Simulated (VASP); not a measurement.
**A vacancy on the Si site in a supercell of CoSi2**

Aim: the formation energy and local structure of a vacancy on the Si site in CoSi2. The start is a cell from a database of measured crystal structures.

Calculated with VASP 6.6.1; PBEsol, DFT+U (Co d 3 eV), spin-polarised from a ferromagnetic start (one magnetic atom a cell); plane waves and PAW (Co, Si), in the first sound run; inputs show where later runs differ.

Most raw output is cut from this account.

The database entry behind the starting cell differs from later determinations by our own check (0.1 to 0.3 % short, probably kX units), so it need not match the best structure at ambient conditions.

## (1) The host crystal

It takes space group Fm-3m (No. 225, cubic). Conventional cell: a = 5.356 Å, b = 5.356 Å, c = 5.356 Å, α = 90.00°, β = 90.00°, γ = 90.00°. Co has 8 Si at 2.32 Å nearest. Nearest to Si lie 4 Co at 2.32 Å. Farther neighbours are not listed.

Coordinates:

```cif
data_structure
_symmetry_space_group_name_H-M 'P 1'
_symmetry_Int_Tables_number 1
_cell_length_a 3.7873
_cell_length_b 3.7873
_cell_length_c 3.7873
_cell_angle_alpha 60.000
_cell_angle_beta 60.000
_cell_angle_gamma 60.000
_cell_volume 38.41
loop_
_atom_site_label
_atom_site_type_symbol
_atom_site_fract_x
_atom_site_fract_y
_atom_site_fract_z
_atom_site_occupancy
Co1 Co 0.00000 0.00000 0.00000 1
Si2 Si 0.75000 0.75000 0.75000 1
Si3 Si 0.25000 0.25000 0.25000 1
```

## (2) Relaxing the host crystal

The later steps need the crystal at this functional's own lattice; a raised cutoff keeps the stress reliable while the cell changes.

INCAR

```
SYSTEM = CoSi2
PREC = Accurate
ENCUT = 350
EDIFF = 1E-06
NELM = 120
ISMEAR = 0
SIGMA = 0.05
LREAL = .FALSE.
ALGO = Normal
GGA = PS
NBANDS = 18
ISPIN = 2
MAGMOM = 2 0 0
LDAU = .TRUE.
LDAUTYPE = 2
LDAUL = 2 -1
LDAUU = 3 0
LDAUJ = 0 0
LDAUPRINT = 1
LASPH = .TRUE.
LMAXMIX = 4
LORBIT = 11
LWAVE = .FALSE.
LCHARG = .FALSE.
KPAR = 4
IBRION = 2
NSW = 40
ISIF = 3
EDIFFG = -0.02
POTIM = 0.4
```

POSCAR

```
CoSi2
1.0
    0.0000000000      2.6780000000      2.6780000000
    2.6780000000      0.0000000000      2.6780000000
    2.6780000000      2.6780000000      0.0000000000
Co Si
1 2
Direct
    0.0000000000      0.0000000000      0.0000000000
    0.7500000000      0.7500000000      0.7500000000
    0.2500000000      0.2500000000      0.2500000000
```

KPOINTS

```
Automatic mesh
0
Gamma
6 6 6
0 0 0
```

Potentials, in the order of the species: Co and Si (PBE family, release 64).

Command:

```
$ mpirun -np 4 vasp_std
```

The job ended after 8 s (4 MPI ranks of Intel Xeon 6975P-C (Granite Rapids), shared host; peak memory 0.57 GiB).

The moments of the start collapse, so the state is non-magnetic; other starts or orders were not tried. The k-mesh is coarse for a metal. A U on the itinerant d states of such a compound is hard to justify; it moves the bands at the Fermi level. The PAW data sets were made with PBE, which is usual practice but a small mismatch for other functionals. The run keeps the 48 symmetry operations of its start, so it cannot find a distortion of lower symmetry.

Step by step:

```csv
step,energy less that of the first step (eV),largest force (eV/Å),pressure (GPa),volume (Å³)
1,0.0000,0.0000,-8.21,38.41
2,-0.0238,0.0000,6.45,35.57
3,-0.0462,0.0000,-0.12,36.69
```

```csv
"conventional cell, symmetrised",before,after,change
a (Å),5.356,5.275,-1.5 %
b (Å),5.356,5.275,-1.5 %
c (Å),5.356,5.275,-1.5 %
volume (Å³/atom),12.80,12.23,-4.5 %
```

Final coordinates:

```xyz
3
Lattice="0.0000 2.6374 2.6374 2.6374 0.0000 2.6374 2.6374 2.6374 0.0000" Properties=species:S:1:pos:R:3 pbc="T T T"
Co    0.0000    0.0000    0.0000
Si    3.9562    3.9562    3.9562
Si    1.3187    1.3187    1.3187
```

Numbers from this step:

* electronic cycles: 33
* electrons: 17
* free energy (TOTEN): -18.37 eV
* energy at zero smearing: -18.37 eV
* Fermi energy: 10.65 eV
* labelled metallic, from the levels on this mesh: yes

The spin moment in the PAW sphere vanishes on all atoms.

The run ended after 3 ionic steps, 0.046 eV below its first step, once forces and stress met EDIFFG = -0.02.

## (3) The perfect supercell

This step: PBEsol, DFT+U (Co d 3 eV), spin-polarised from a ferromagnetic start; plane waves and PAW (Co, Si) (VASP 6.6.1).

System of this step: CoSi2. It takes space group Fm-3m (No. 225, cubic). Conventional cell: a = 5.275 Å, b = 5.275 Å, c = 5.275 Å, α = 90.00°, β = 90.00°, γ = 90.00°. Nearest to Co lie 8 Si at 2.28 Å. Nearest to Si lie 4 Co at 2.28 Å. Farther neighbours are not listed.

The same cell, mesh and cutoff without the defect give the energy to subtract and, in a gapped host, the band edges to count from, so that most errors cancel.

INCAR

```
SYSTEM = CoSi2
PREC = Normal
ENCUT = 300
EDIFF = 1E-05
NELM = 120
ISMEAR = 1
SIGMA = 0.2
LREAL = Auto
ALGO = Fast
GGA = PS
NBANDS = 114
ISPIN = 2
MAGMOM = 2 2 2 2 2 2 2 2 0 0 0 0 0 0 0 0 0 0 0 0 0 0 0 0
LDAU = .TRUE.
LDAUTYPE = 2
LDAUL = 2 -1
LDAUU = 3 0
LDAUJ = 0 0
LDAUPRINT = 1
LASPH = .TRUE.
LMAXMIX = 4
LORBIT = 11
LWAVE = .FALSE.
LCHARG = .FALSE.
KPAR = 4
```

POSCAR

```
CoSi2
1.0
    0.0000000000      5.2748974392      5.2748974392
    5.2748974392      0.0000000000      5.2748974392
    5.2748974392      5.2748974392      0.0000000000
Co Si
8 16
Direct
    0.0000000000      0.0000000000      0.0000000000
    0.0000000000      0.0000000000      0.5000000000
    0.0000000000      0.5000000000      0.0000000000
    0.0000000000      0.5000000000      0.5000000000
    0.5000000000      0.0000000000      0.0000000000
    0.5000000000      0.0000000000      0.5000000000
    0.5000000000      0.5000000000      0.0000000000
    0.5000000000      0.5000000000      0.5000000000
    0.3750000000      0.3750000000      0.3750000000
    0.3750000000      0.3750000000      0.8750000000
    0.3750000000      0.8750000000      0.3750000000
    0.3750000000      0.8750000000      0.8750000000
    0.8750000000      0.3750000000      0.3750000000
    0.8750000000      0.3750000000      0.8750000000
    0.8750000000      0.8750000000      0.3750000000
    0.8750000000      0.8750000000      0.8750000000
    0.1250000000      0.1250000000      0.1250000000
    0.1250000000      0.1250000000      0.6250000000
    0.1250000000      0.6250000000      0.1250000000
    0.1250000000      0.6250000000      0.6250000000
    0.6250000000      0.1250000000      0.1250000000
    0.6250000000      0.1250000000      0.6250000000
    0.6250000000      0.6250000000      0.1250000000
    0.6250000000      0.6250000000      0.6250000000
```

KPOINTS

```
Automatic mesh
0
Gamma
4 4 4
0 0 0
```

Command:

```
$ mpirun -np 4 vasp_std
```

Elapsed: 27 s, on 4 MPI ranks; peak memory 1.2 GiB.

Numbers from this step:

* electronic cycles: 16
* electrons: 136
* free energy (TOTEN): -146.9337 eV
* energy at zero smearing: -146.9455 eV
* Fermi energy: 10.48 eV
* moment of the cell, from the last line of the log: 0 μB

The spin moment in the PAW sphere vanishes on all atoms.

The host is treated as a metal, as its relaxation found a gap under 0.3 eV or none, and only the neutral defect is run.

## (4) Reference Si

This step: PBEsol; plane waves and PAW (Si) (VASP 6.6.1).

System of this step: Si. It takes space group Fd-3m (No. 227, cubic). Conventional cell: a = 5.430 Å, b = 5.430 Å, c = 5.430 Å, α = 90.00°, β = 90.00°, γ = 90.00°. Nearest to Si lie 4 Si at 2.35 Å.

The reference for Si is its crystal, relaxed at the cutoff of the large cell.

INCAR

```
SYSTEM = Si
PREC = Normal
ENCUT = 300
EDIFF = 1E-05
NELM = 120
ISMEAR = 0
SIGMA = 0.1
LREAL = Auto
ALGO = Fast
GGA = PS
NBANDS = 10
LORBIT = 11
LWAVE = .FALSE.
LCHARG = .FALSE.
KPAR = 4
LASPH = .TRUE.
IBRION = 2
NSW = 25
ISIF = 3
EDIFFG = -0.02
POTIM = 0.4
```

POSCAR

```
Si
1.0
    0.0000000000      2.7150000000      2.7150000000
    2.7150000000      0.0000000000      2.7150000000
    2.7150000000      2.7150000000      0.0000000000
Si
2
Direct
    0.0000000000      0.0000000000      0.0000000000
    0.2500000000      0.2500000000      0.2500000000
```

KPOINTS

```
Automatic mesh
0
Gamma
9 9 9
0 0 0
```

Potentials, in the order of the species: Si (PBE family, release 64).

Command:

```
$ mpirun -np 4 vasp_std
```

It took 1.2 s on 4 MPI ranks; peak memory 0.39 GiB.

The gap is read on the k-mesh alone, so it is an upper bound where the band edges lie off the mesh.

Little changed from the start: no atom moved by 0.005 Å and no cell edge by 0.1 %.

This step gave:

```
electronic cycles                               : 11
electrons                                       : 8
free energy (TOTEN)                             : -11.49 eV
Fermi energy                                    : 6.024 eV
labelled metallic, from the levels on this mesh : no
gap on the k-mesh                               : 0.4654 eV
least direct gap on the k-mesh                  : 2.519 eV
```

The start already met the threshold, so nothing moved.

Energy at zero smearing: -11.48946 eV.

## (5) Reference Co

This step: PBEsol, spin-polarised from a ferromagnetic start; plane waves and PAW (Co) (VASP 6.6.1).

System of this step: Co. The structure is hexagonal, space group P6_3/mmc (No. 194). The conventional cell has a = 2.510 Å, b = 2.510 Å, c = 4.071 Å, α = 90.00°, β = 90.00°, γ = 120.00°. Co has 12 Co at 2.50 to 2.51 Å nearest.

Co is not exchanged here; its energy serves the host's formation enthalpy.

INCAR

```
SYSTEM = Co
PREC = Normal
ENCUT = 300
EDIFF = 1E-05
NELM = 120
ISMEAR = 1
SIGMA = 0.1
LREAL = Auto
ALGO = Fast
GGA = PS
NBANDS = 18
ISPIN = 2
MAGMOM = 1.7 1.7
LASPH = .TRUE.
LMAXMIX = 4
LORBIT = 11
LWAVE = .FALSE.
LCHARG = .FALSE.
KPAR = 4
IBRION = 2
NSW = 25
ISIF = 3
EDIFFG = -0.02
POTIM = 0.4
```

POSCAR

```
Co
1.0
    2.5100000000      0.0000000000      0.0000000000
   -1.2550000000      2.1737237635      0.0000000000
    0.0000000000      0.0000000000      4.0712200000
Co
2
Direct
    0.0000000000      0.0000000000      0.0000000000
    0.3333333333      0.6666666667      0.5000000000
```

KPOINTS

```
Automatic mesh
0
Gamma
12 12 7
0 0 0
```

Potentials, in the order of the species: Co (PBE family, release 64).

Command:

```
$ mpirun -np 4 vasp_std
```

It took 14 s on 4 MPI ranks; peak memory 0.48 GiB; 55 s of CPU time.

The magnetic state follows from one typed start and may not be the lowest. The run keeps the 24 symmetry operations of its start, so it cannot find a distortion of lower symmetry.

The steps of the relaxation:

```csv
step,energy less that of the first step (eV),largest force (eV/Å),pressure (GPa),volume (Å³)
1,0.0000,0.0000,-16.00,22.21
2,-0.0284,0.0000,15.41,19.48
3,-0.0787,0.0000,0.03,20.66
4,-0.0787,0.0000,-0.53,20.69
5,-0.0788,0.0000,-0.56,20.69
6,-0.0788,0.0000,-0.58,20.69
7,-0.0789,0.0000,0.10,20.64
```

```csv
"conventional cell, symmetrised",before,after,change
a (Å),2.510,2.455,-2.2 %
b (Å),2.510,2.455,-2.2 %
c (Å),4.071,3.956,-2.8 %
volume (Å³/atom),11.11,10.32,-7.1 %
```

Final coordinates:

```cif
data_structure
_symmetry_space_group_name_H-M 'P 1'
_symmetry_Int_Tables_number 1
_cell_length_a 2.4547
_cell_length_b 2.4547
_cell_length_c 3.9556
_cell_angle_alpha 90.000
_cell_angle_beta 90.000
_cell_angle_gamma 120.000
_cell_volume 20.64
loop_
_atom_site_label
_atom_site_type_symbol
_atom_site_fract_x
_atom_site_fract_y
_atom_site_fract_z
_atom_site_occupancy
Co1 Co 0.00000 0.00000 0.00000 1
Co2 Co 0.33333 0.66667 0.50000 1
```

Numbers from this step:

```yaml
electronic_cycles: 47
electrons: 18
free_energy_toten: -15.49 eV
energy_at_zero_smearing: -15.49 eV
fermi_energy: 10.79 eV
moment_of_the_cell_from_the_last_line_of_the_log: 3.100 μB
labelled_metallic_from_the_levels_on_this_mesh: yes
```

Spin moment in the PAW sphere by atom:

```csv
atom,spin moment in the PAW sphere (μB)
Co1,1.56
Co2,1.56
```

The run ended after 7 ionic steps, 0.079 eV below its first step, once forces and stress met EDIFFG = -0.02.

Energy at zero smearing: -15.49269 eV.

## (6) The defect cell

This step: PBEsol, DFT+U (Co d 3 eV), spin-polarised from a ferromagnetic start; plane waves and PAW (Co, Si) (VASP 6.6.1).

System of this step: Co8Si15. The cell holds 23 atoms: 8 Co and 15 Si. Its edges and angles: a = 7.460 Å, b = 7.460 Å, c = 7.460 Å, α = 60.0°, β = 60.0°, γ = 60.0°. It derives from CoSi2. Nearest the centre at fractional (0.375, 0.375, 0.375): Co4 at 2.28 Å, Co8 at 2.28 Å, Co7 at 2.28 Å, Co6 at 2.28 Å, Si20 at 2.64 Å, Si19 at 2.64 Å, Si18 at 2.64 Å, Si17 at 2.64 Å.

The host is treated as a metal, since its gap is under 0.3 eV or closed. The run keeps 24 symmetry operations, which cuts the number of k-points but bars distortions that break them. The atoms relax at the host's fixed cell.

INCAR

```
SYSTEM = Co8Si15
PREC = Normal
ENCUT = 300
EDIFF = 1E-05
NELM = 120
ISMEAR = 1
SIGMA = 0.2
LREAL = Auto
ALGO = Fast
GGA = PS
NBANDS = 110
ISPIN = 2
MAGMOM = 2 2 2 2 2 2 2 2 0 0 0 0 0 0 0 0 0 0 0 0 0 0 0
LDAU = .TRUE.
LDAUTYPE = 2
LDAUL = 2 -1
LDAUU = 3 0
LDAUJ = 0 0
LDAUPRINT = 1
LASPH = .TRUE.
LMAXMIX = 4
LORBIT = 11
LWAVE = .FALSE.
LCHARG = .TRUE.
KPAR = 4
IBRION = 2
NSW = 50
ISIF = 2
EDIFFG = -0.03
POTIM = 0.4
MAXMIX = 40
ISYM = 2
```

POSCAR

```
Co8Si15
1.0
    0.0000000000      5.2748974392      5.2748974392
    5.2748974392      0.0000000000      5.2748974392
    5.2748974392      5.2748974392      0.0000000000
Co Si
8 15
Direct
    0.0000000000      0.0000000000      0.0000000000
    0.0000000000      0.0000000000      0.5000000000
    0.0000000000      0.5000000000      0.0000000000
    0.0000000000      0.5000000000      0.5000000000
    0.5000000000      0.0000000000      0.0000000000
    0.5000000000      0.0000000000      0.5000000000
    0.5000000000      0.5000000000      0.0000000000
    0.5000000000      0.5000000000      0.5000000000
    0.3750000000      0.3750000000      0.8750000000
    0.3750000000      0.8750000000      0.3750000000
    0.3750000000      0.8750000000      0.8750000000
    0.8750000000      0.3750000000      0.3750000000
    0.8750000000      0.3750000000      0.8750000000
    0.8750000000      0.8750000000      0.3750000000
    0.8750000000      0.8750000000      0.8750000000
    0.1250000000      0.1250000000      0.1250000000
    0.1250000000      0.1250000000      0.6250000000
    0.1250000000      0.6250000000      0.1250000000
    0.1250000000      0.6250000000      0.6250000000
    0.6250000000      0.1250000000      0.1250000000
    0.6250000000      0.1250000000      0.6250000000
    0.6250000000      0.6250000000      0.1250000000
    0.6250000000      0.6250000000      0.6250000000
```

KPOINTS

```
Automatic mesh
0
Gamma
4 4 4
0 0 0
```

Potentials, in the order of the species: Co and Si (PBE family, release 64).

Command:

```
$ mpirun -np 4 vasp_std
```

It took 57 s on 4 MPI ranks; peak memory 1.3 GiB.

Step by step:

```csv
step,energy less that of the first step (eV),largest force (eV/Å)
1,0.0000,0.1192
2,-0.0067,0.0682
3,-0.0083,0.0404
4,-0.0083,0.0451
5,-0.0091,0.0239
```

The relaxed structure:

```xyz
23
Lattice="0.0000 5.2749 5.2749 5.2749 0.0000 5.2749 5.2749 5.2749 0.0000" Properties=species:S:1:pos:R:3 pbc="T T T"
Co    0.0036    0.0036    0.0036
Co    2.6339    2.6339    0.0036
Co    2.6339    0.0036    2.6339
Co    5.2692    2.6431    2.6431
Co    0.0036    2.6339    2.6339
Co    2.6431    5.2692    2.6431
Co    2.6431    2.6431    5.2692
Co    5.2692    5.2692    5.2692
Si    6.5936    6.5936    3.9485
Si    6.5936    3.9485    6.5936
Si    9.2388    6.5936    6.5936
Si    3.9485    6.5936    6.5936
Si    6.5936    9.2388    6.5936
Si    6.5936    6.5936    9.2388
Si    9.2311    9.2311    9.2311
Si    1.3187    1.3187    1.3187
Si    3.9562    3.9562    1.3108
Si    3.9562    1.3108    3.9562
Si    6.6016    3.9562    3.9562
Si    1.3108    3.9562    3.9562
Si    3.9562    6.6016    3.9562
Si    3.9562    3.9562    6.6016
Si    6.5936    6.5936    6.5936
```

Numbers from this step:

- electronic cycles: 34
- electrons: 132
- free energy (TOTEN): -138.2182 eV
- energy at zero smearing: -138.2133 eV
- Fermi energy: 9.789 eV
- moment of the cell, from the last line of the log: 0 μB

The spin moment in the PAW sphere vanishes on all atoms.

Valence density in the ac plane at fractional y = 0.375, through the centre, with atoms of Si within 0.45 Å of it. It is the smooth field of the valence electrons, not physical close to the nuclei.

Ten even steps from '_' (-0.1 e/Å³) to '@' (1.1 e/Å³), each cell a mean:
```
==++++======------====++++========----====
----------==--....--==--------====..__--==
--::::::::----____::----::::::----::____--
--::......::--::..::--::::....::::--::..--
--::........::----==--::::......::::--====
--::..........::--====--::........::--====
--::::........::::--==--::..........::--==
++==::..........::==++==--::........::--==
%%**--::........::--##%%++--::::::::::--++
@@@@++::..........::**@@%%==----::::----++
++##++--....____....--**##++====------====
====--::....______....::--==--====::::--==
----::::....________....::::::----..__..--
--::::......__________......::::--::__..--
--::..........________..........::--------
--::..............................::--====
--::................................::--==
==--::..........::::--::::..........::--==
**++--::......::::--++++--::::......::--++
@@%%++--::::::::--==##@@**==::::::::::--++
##@@**==----------==++@@%%++------------==
```
Columns run along a (7.5 Å), rows up along c (7.5 Å). Atoms in or near the plane, at fractional coordinates: Si at (0.37, 0.88), Si at (0.88, 0.37), Si at (0.88, 0.88).

The run ended after 5 ionic steps, 0.009 eV below its first step, once the forces on the free atoms met EDIFFG = -0.03.

The 4 first neighbours (Co) lie 2.28 Å from the site in the perfect crystal and 2.27 Å on average after the relaxation (-0.4 %).

## (7) Putting the energies together

This step: point defect, PBEsol, DFT+U (Co d 3 eV); plane waves and PAW (VASP 6.6.1).

This step runs nothing: it gathers the runs above.

This step gave:

| Property | Result |
| --- | --- |
| formation energy of the neutral defect | 2.987 eV |

Formation energy:

```csv
formation energy (eV),largest move (Å)
2.987,0.009826
```

E_f is E(defect cell) less E(perfect cell), corrected for the atoms exchanged with their references.

References, in eV an atom: Si -5.745 (crystal Fd-3m) and Co -7.746 (crystal P6_3/mmc). They were run at the supercell's cutoff and functional, without U, and count both elements from their own phases.

## (8) Defect, other settings

This step: PBEsol, DFT+U (Co d 3 eV), spin-polarised from a ferromagnetic start; plane waves and PAW (Co, Si) (VASP 6.6.1).

The run is repeated with some settings moved, to see what they change.

Changes to INCAR since step 6:

```diff
@@ -23,10 +23,5 @@
 LWAVE = .FALSE.
-LCHARG = .TRUE.
+LCHARG = .FALSE.
 KPAR = 4
-IBRION = 2
-NSW = 50
-ISIF = 2
-EDIFFG = -0.03
-POTIM = 0.4
-MAXMIX = 40
-ISYM = 2
+ISYM = 0
+KSPACING = 0.25
```

POSCAR

```
Co8Si15
1.0
    0.0000000000      5.2748974392      5.2748974392
    5.2748974392      0.0000000000      5.2748974392
    5.2748974392      5.2748974392      0.0000000000
Co Si
8 15
Direct
    0.0003379050      0.0003379050      0.0003379050
    0.0003379050      0.0003379050      0.4989862851
    0.0003379050      0.4989862851      0.0003379050
    0.0016132185      0.4994622605      0.4994622605
    0.4989862851      0.0003379050      0.0003379050
    0.4994622605      0.0016132185      0.4994622605
    0.4994622605      0.4994622605      0.0016132185
    0.4994622605      0.4994622605      0.4994622605
    0.3742682964      0.3742682964      0.8757317036
    0.3742682964      0.8757317036      0.3742682964
    0.3742682964      0.8757317036      0.8757317036
    0.8757317036      0.3742682964      0.3742682964
    0.8757317036      0.3742682964      0.8757317036
    0.8757317036      0.8757317036      0.3742682964
    0.8750000000      0.8750000000      0.8750000000
    0.1250000000      0.1250000000      0.1250000000
    0.1242453435      0.1242453435      0.6257546565
    0.1242453435      0.6257546565      0.1242453435
    0.1242453435      0.6257546565      0.6257546565
    0.6257546565      0.1242453435      0.1242453435
    0.6257546565      0.1242453435      0.6257546565
    0.6257546565      0.6257546565      0.1242453435
    0.6250000000      0.6250000000      0.6250000000
```

KPOINTS

```
Automatic mesh
0
Monkhorst-Pack
3 3 3
0 0 0
```

Command:

```
$ mpirun -np 4 vasp_std
```

It took 55 s on 4 MPI ranks; peak memory 1.5 GiB.

Settings moved on purpose: a k-mesh of 3×3×3 in place of 4×4×4. The run ended without an error; the comparison shows what it cost.

This is a single point on the relaxed geometry, 1.4 meV an atom from the last step of the relaxation.

## (9) Summary of results

```yaml
formation_energy_at_charge_0: 2.987 eV
```

A vacancy on the Si site costs 2.99 eV, with every exchanged atom at the energy of its element. The 4 first neighbours (Co) lie 2.28 Å from the site in the perfect crystal and 2.27 Å on average after the relaxation (-0.4 %). With metallic smearing the value can move by tenths of an eV with the k mesh. The supercell of 24 atoms is small, so interactions between images remain.

[Lines on the potential files, build, host, timing and source positions are cut from VASP's logs without a mark.]

[Logs are printed without paths, hosts, clocks, repeated set-up lines and the standing remarks that a program may print on its own settings, such as how far it seeks lower states.]

[Hosts, paths, dates, database ids (printed as entryN), source tags and the programs' standing remarks are cut or masked in the printed files.]

[In band tables of VASP the shares of atoms and orbitals are scaled to a sum of 1 inside the atoms' spheres.]

[Runs that stopped without an error message from VASP are left out.]
